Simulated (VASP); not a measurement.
# Cu2SiSe3 (Cc) in VASP: single point with PBE

Aim: the single point of Cu2SiSe3 with PBE.

All numbers are computed with VASP 6.6.1; they aren't measurements. Logs are shortened: lines on timing, memory, paths and dates and some standing lists are left out, and cuts for length are marked.

## Step 1: Starting point

The structure is monoclinic, space group Cc (No. 9). Conventional cell: a = 6.671 Å, b = 11.724 Å, c = 6.686 Å, α = 90.00°, β = 108.47°, γ = 90.00°. Si (site symmetry 1) has 4 Se at 2.26 to 2.41 Å as nearest neighbours. Cu (site symmetry 1) is surrounded by 4 Se at 2.38 to 2.42 Å. Cu (site symmetry 1) is surrounded by 4 Se at 2.39 to 2.46 Å. Se (site symmetry 1) has 1 Si at 2.26 Å and 3 Cu at 2.39 to 2.40 Å as nearest neighbours. Se (site symmetry 1) is surrounded by 1 Si at 2.26 Å and 3 Cu at 2.38 to 2.40 Å. Se (site symmetry 1) is surrounded by 2 Si at 2.38 to 2.41 Å and 2 Cu at 2.42 to 2.46 Å.

The cell comes from a database or a generator and needn't be the stable form of this composition.

## Step 2: Single point, PBE

INCAR

```
SYSTEM = Cu2SiSe3
  ALGO = Fast
  EDIFF = 1E-6
  ENCUT = 520
  GGA = PE
  ISIF = 2
  ISMEAR = 0
  LASPH = .TRUE.
  LCHARG = .FALSE.
  LREAL = .FALSE.
  LWAVE = .FALSE.
  NBANDS = 56
  NELM = 100
  PREC = Accurate
  SIGMA = 0.1
```

KPOINTS

```
k-points
0
G
  4 4 4
  0 0 0
```

POSCAR

```
Cu2SiSe3
1.0
    3.3354880000     -5.8618400000      0.0000000000
    3.3354880000      5.8618400000      0.0000000000
   -2.1177250000      0.0000000000      6.3413310000
Si Cu Se
2 4 6
Direct
    0.1142470000      0.9445220000      0.5243220000
    0.9445220000      0.1142470000      0.0243220000
    0.7668110000      0.2572040000      0.5026230000
    0.2572040000      0.7668110000      0.0026230000
    0.4159200000      0.5899120000      0.5001580000
    0.5899120000      0.4159200000      0.0001580000
    0.3013110000      0.4707960000      0.1225740000
    0.4707960000      0.3013110000      0.6225740000
    0.1328660000      0.6489970000      0.6268750000
    0.6489970000      0.1328660000      0.1268750000
    0.9693540000      0.8122700000      0.1449480000
    0.8122700000      0.9693540000      0.6449480000
```

Potentials or basis: VASP PAW PBE potentials, release 64 (Si, Cu, Se).

Started as:

```console
$ cat potpaw_PBE.64/Si/POTCAR potpaw_PBE.64/Cu/POTCAR potpaw_PBE.64/Se/POTCAR > POTCAR
$ mpirun -np 1 vasp_std > vasp.out
```

OUTCAR:

```text
SYSTEM = Cu2SiSe3
   EDIFF = 1E-6
   ENCUT = 520
   GGA = PE
   ISIF = 2
   ISMEAR = 0
   LASPH = .TRUE.
   LREAL = .FALSE.
   NELM = 100
   PREC = Accurate

 ion  position               nearest neighbor table
   1  0.114  0.945  0.524-   8 2.26   9 2.26  12 2.38  11 2.41
   2  0.945  0.114  0.024-   7 2.26  10 2.26  11 2.38  12 2.41
   3  0.767  0.257  0.503-  10 2.38   8 2.40   9 2.40  12 2.42
   4  0.257  0.767  0.003-   9 2.38   7 2.40  10 2.40  11 2.42
   5  0.416  0.590  0.500-   9 2.39   7 2.39   8 2.39  12 2.46
   6  0.590  0.416  0.000-  10 2.39   8 2.39   7 2.39  11 2.46
   7  0.301  0.471  0.123-   2 2.26   5 2.39   6 2.39   4 2.40
   8  0.471  0.301  0.623-   1 2.26   6 2.39   5 2.39   3 2.40
   9  0.133  0.649  0.627-   1 2.26   4 2.38   5 2.39   3 2.40
  10  0.649  0.133  0.127-   2 2.26   3 2.38   6 2.39   4 2.40
  11  0.969  0.812  0.145-   2 2.38   1 2.41   4 2.42   6 2.46
  12  0.812  0.969  0.645-   1 2.38   2 2.41   3 2.42   5 2.46

  LATTYP: Found a base centered monoclinic cell.
 ALAT       =     6.6709760000
 B/A-ratio  =     1.7574160063
 C/A-ratio  =     1.0021920783
 COS(beta)  =    -0.3167591871

  Lattice vectors:

 A1 = (   3.3354880000,  -5.8618400000,   0.0000000000)
 A2 = (   3.3354880000,   5.8618400000,   0.0000000000)
 A3 = (  -2.1177250000,   0.0000000000,   6.3413310000)

Analysis of symmetry for initial positions (statically):
=====================================================================
 Subroutine PRICEL returns:
 Original cell was already a primitive cell.

 Routine SETGRP: Setting up the symmetry group for a
 base centered monoclinic supercell.

 Subroutine GETGRP returns: Found  2 space group operations
 (whereof  1 operations were pure point group operations)
 out of a pool of  4 trial point group operations.

The static configuration has the point symmetry C_1 .
 The point group associated with its full space group is C_1h.

Analysis of symmetry for dynamics (positions and initial velocities):
=====================================================================
 Subroutine PRICEL returns:
 Original cell was already a primitive cell.

 Routine SETGRP: Setting up the symmetry group for a
 base centered monoclinic supercell.

 Subroutine GETGRP returns: Found  2 space group operations
 (whereof  1 operations were pure point group operations)
 out of a pool of  4 trial point group operations.

The dynamic configuration has the point symmetry C_1 .
 The point group associated with its full space group is C_1h.

 Subroutine INISYM returns: Found  2 space group operations
 (whereof  1 operations are pure point group operations),
 and found     1 'primitive' translations

[... 129 lines left out ...]
   EFERMI_NEDOS =   21; number of points for ismear=-14 and -15
   IALGO  =     68    algorithm
   IMIX   =      4    mixing-type and parameters
     AMIX     =   0.40;   BMIX     =  1.00
     AMIX_MAG =   1.60;   BMIX_MAG =  1.00
  volume/ion in A,a.u.               =      20.66       139.45
  Fermi-wavevector in a.u.,A,eV,Ry     =   1.159047  2.190282 18.277937  1.343390
  Thomas-Fermi vector in A             =   2.295644
   LORBIT       =      0    0 simple, 1 ext, 2 COOP (PROOUT), +10 PAW based schemes
   GGA     = PE    functional components
   LHFCALC =     F    Hartree Fock is set to
   AEXX    =    0.0000 exact exchange contribution
   IVDW    =     0    specifies the selected vdW correction
   LEPSILON=     F    determine dielectric tensor
   LRPA    =     F    only Hartree local field effects (RPA)
 non-spin polarized calculation
 RMM-DIIS sequential band-by-band and
 Gauss-broadening in eV      SIGMA  =   0.10
  energy-cutoff  :      520.00
  volume of cell :      247.97
 maximum number of plane-waves:      6694
   NGX = 25   NGY = 25   NGZ = 25

 number of electron      87.9999991 magnetization

 Free energy of the ion-electron system (eV)
  ---------------------------------------------------
  ext. energy  EPLUGINS =         0.00000000
  ---------------------------------------------------
  free energy    TOTEN  =       -50.14935128 eV

  energy without entropy =      -50.14929238  energy(sigma->0) =      -50.14932183

 E-fermi :   4.8057     XC(G=0):  -9.6930

 val. band max:        4.6191983526   @ k =   0.0000   0.0000   0.0000
 cond. band min:       4.9905070649   @ k =   0.0000   0.0000   0.0000
 fundamental gap:      0.3713087122
 Fermi energy:         4.8056856341

 k-point     1 :       0.0000    0.0000    0.0000
  band No.  band energies     occupation
      1     -10.6485      2.00000
      2      -9.4592      2.00000
      3      -9.2793      2.00000
      4      -9.1017      2.00000
      5      -8.8115      2.00000
      6      -8.7977      2.00000
[... 1405 lines left out ...]
     55       9.6417      0.00000
     56       9.7038      0.00000

------------------------ aborting loop because EDIFF is reached ----------------------------------------

  FORCE on cell =-STRESS in cart. coord.  units (eV):
  Direction    XX          YY          ZZ          XY          YZ          ZX
  --------------------------------------------------------------------------------------
  -------------------------------------------------------------------------------------
  Total        4.0931043      3.8774419      3.6979270      0.0000000      0.0000000      0.0358690
  in kB       26.4459781     25.0525605     23.8926960      0.0000000      0.0000000      0.2317534
  external PRESSURE =      25.1304116 kB  Pullay stress =       0.0000000 kB

 VOLUME and BASIS-vectors are now :
 -----------------------------------------------------------------------------
  energy-cutoff  :      520.00
  volume of cell :      247.97
      direct lattice vectors                 reciprocal lattice vectors
     3.335488000 -5.861840000  0.000000000     0.149903103 -0.085297449  0.050061028
     3.335488000  5.861840000  0.000000000     0.149903103  0.085297449  0.050061028
    -2.117725000  0.000000000  6.341331000     0.000000000  0.000000000  0.157695600

 POSITION                                       TOTAL-FORCE (eV/Angst)
 -----------------------------------------------------------------------------------
      2.42114      4.86694      3.32490        -0.036150      0.069604     -0.047467
      3.48000     -4.86694      0.15423        -0.036150     -0.069604     -0.047467
      2.35117     -2.98723      3.18730        -0.001191     -0.022996      0.011012
      3.41003      2.98723      0.01663        -0.001191      0.022996      0.011012
      2.29574      1.01991      3.17167         0.004200     -0.013570      0.013525
      3.35461     -1.01991      0.00100         0.004200      0.013570      0.013525
      2.31578      0.99349      0.77728         0.185610     -0.003853      0.035268
      1.25691     -0.99349      3.94795         0.185610      0.003853      0.035268
      1.28035      3.02548      3.97522        -0.082129     -0.112429      0.030097
      2.33921     -3.02548      0.80456        -0.082129      0.112429      0.030097
      5.63563     -0.92080      0.91916        -0.070339     -0.064999     -0.042434
      4.57676      0.92080      4.08983        -0.070339      0.064999     -0.042434
 -----------------------------------------------------------------------------------
    total drift:                               -0.000915      0.000000      0.001859

  FREE ENERGIE OF THE ION-ELECTRON SYSTEM (eV)
  ---------------------------------------------------
  free  energy   TOTEN  =       -50.1493512812 eV

  energy  without entropy=      -50.1492923782  energy(sigma->0) =      -50.14932183
```

Run time: 7 min. Hardware: 1 thread of Intel Xeon Platinum 8488C (Sapphire Rapids), shared host; peak memory 0.5 GiB.

Results:

- Free energy: -50.1494 eV
- Pressure: 2.5 GPa
- Largest force: 0.189 eV/Å
- Band gap on the k mesh: 0.37 eV, direct

Forces in eV/Å, atoms in the order of the input:
```
Si  -0.036  0.070 -0.047
Si  -0.036 -0.070 -0.047
Cu  -0.001 -0.023  0.011
Cu  -0.001  0.023  0.011
Cu   0.004 -0.014  0.014
Cu   0.004  0.014  0.014
Se   0.186 -0.004  0.035
Se   0.186  0.004  0.035
Se  -0.082 -0.112  0.030
Se  -0.082  0.112  0.030
Se  -0.070 -0.065 -0.042
Se  -0.070  0.065 -0.042
```

Levels at points of the mesh, in eV from the valence-band top:
```tsv
k point	band 41	band 42	band 43	band 44	band 45	band 46	band 47	band 48
(0.00, 0.00, 0.00)	-0.74	-0.15	-0.10	0.00	0.37	1.28	1.89	2.36
(0.50, 0.00, 0.00)	-1.03	-0.95	-0.76	-0.27	1.36	2.07	2.46	2.56
(0.50, 0.50, 0.00)	-1.18	-0.64	-0.30	-0.09	0.81	1.39	2.01	2.49
(0.00, 0.00, 0.50)	-0.50	-0.50	-0.44	-0.44	1.35	1.35	2.04	2.04
(0.50, 0.00, 0.50)	-0.97	-0.91	-0.66	-0.46	0.97	1.35	1.89	2.37
(0.50, 0.50, 0.50)	-1.09	-1.09	-0.88	-0.88	1.67	1.67	2.52	2.52
```

A k mesh can miss the band edges. A hybrid or GW would open this gap; PBE tends to underestimate it.
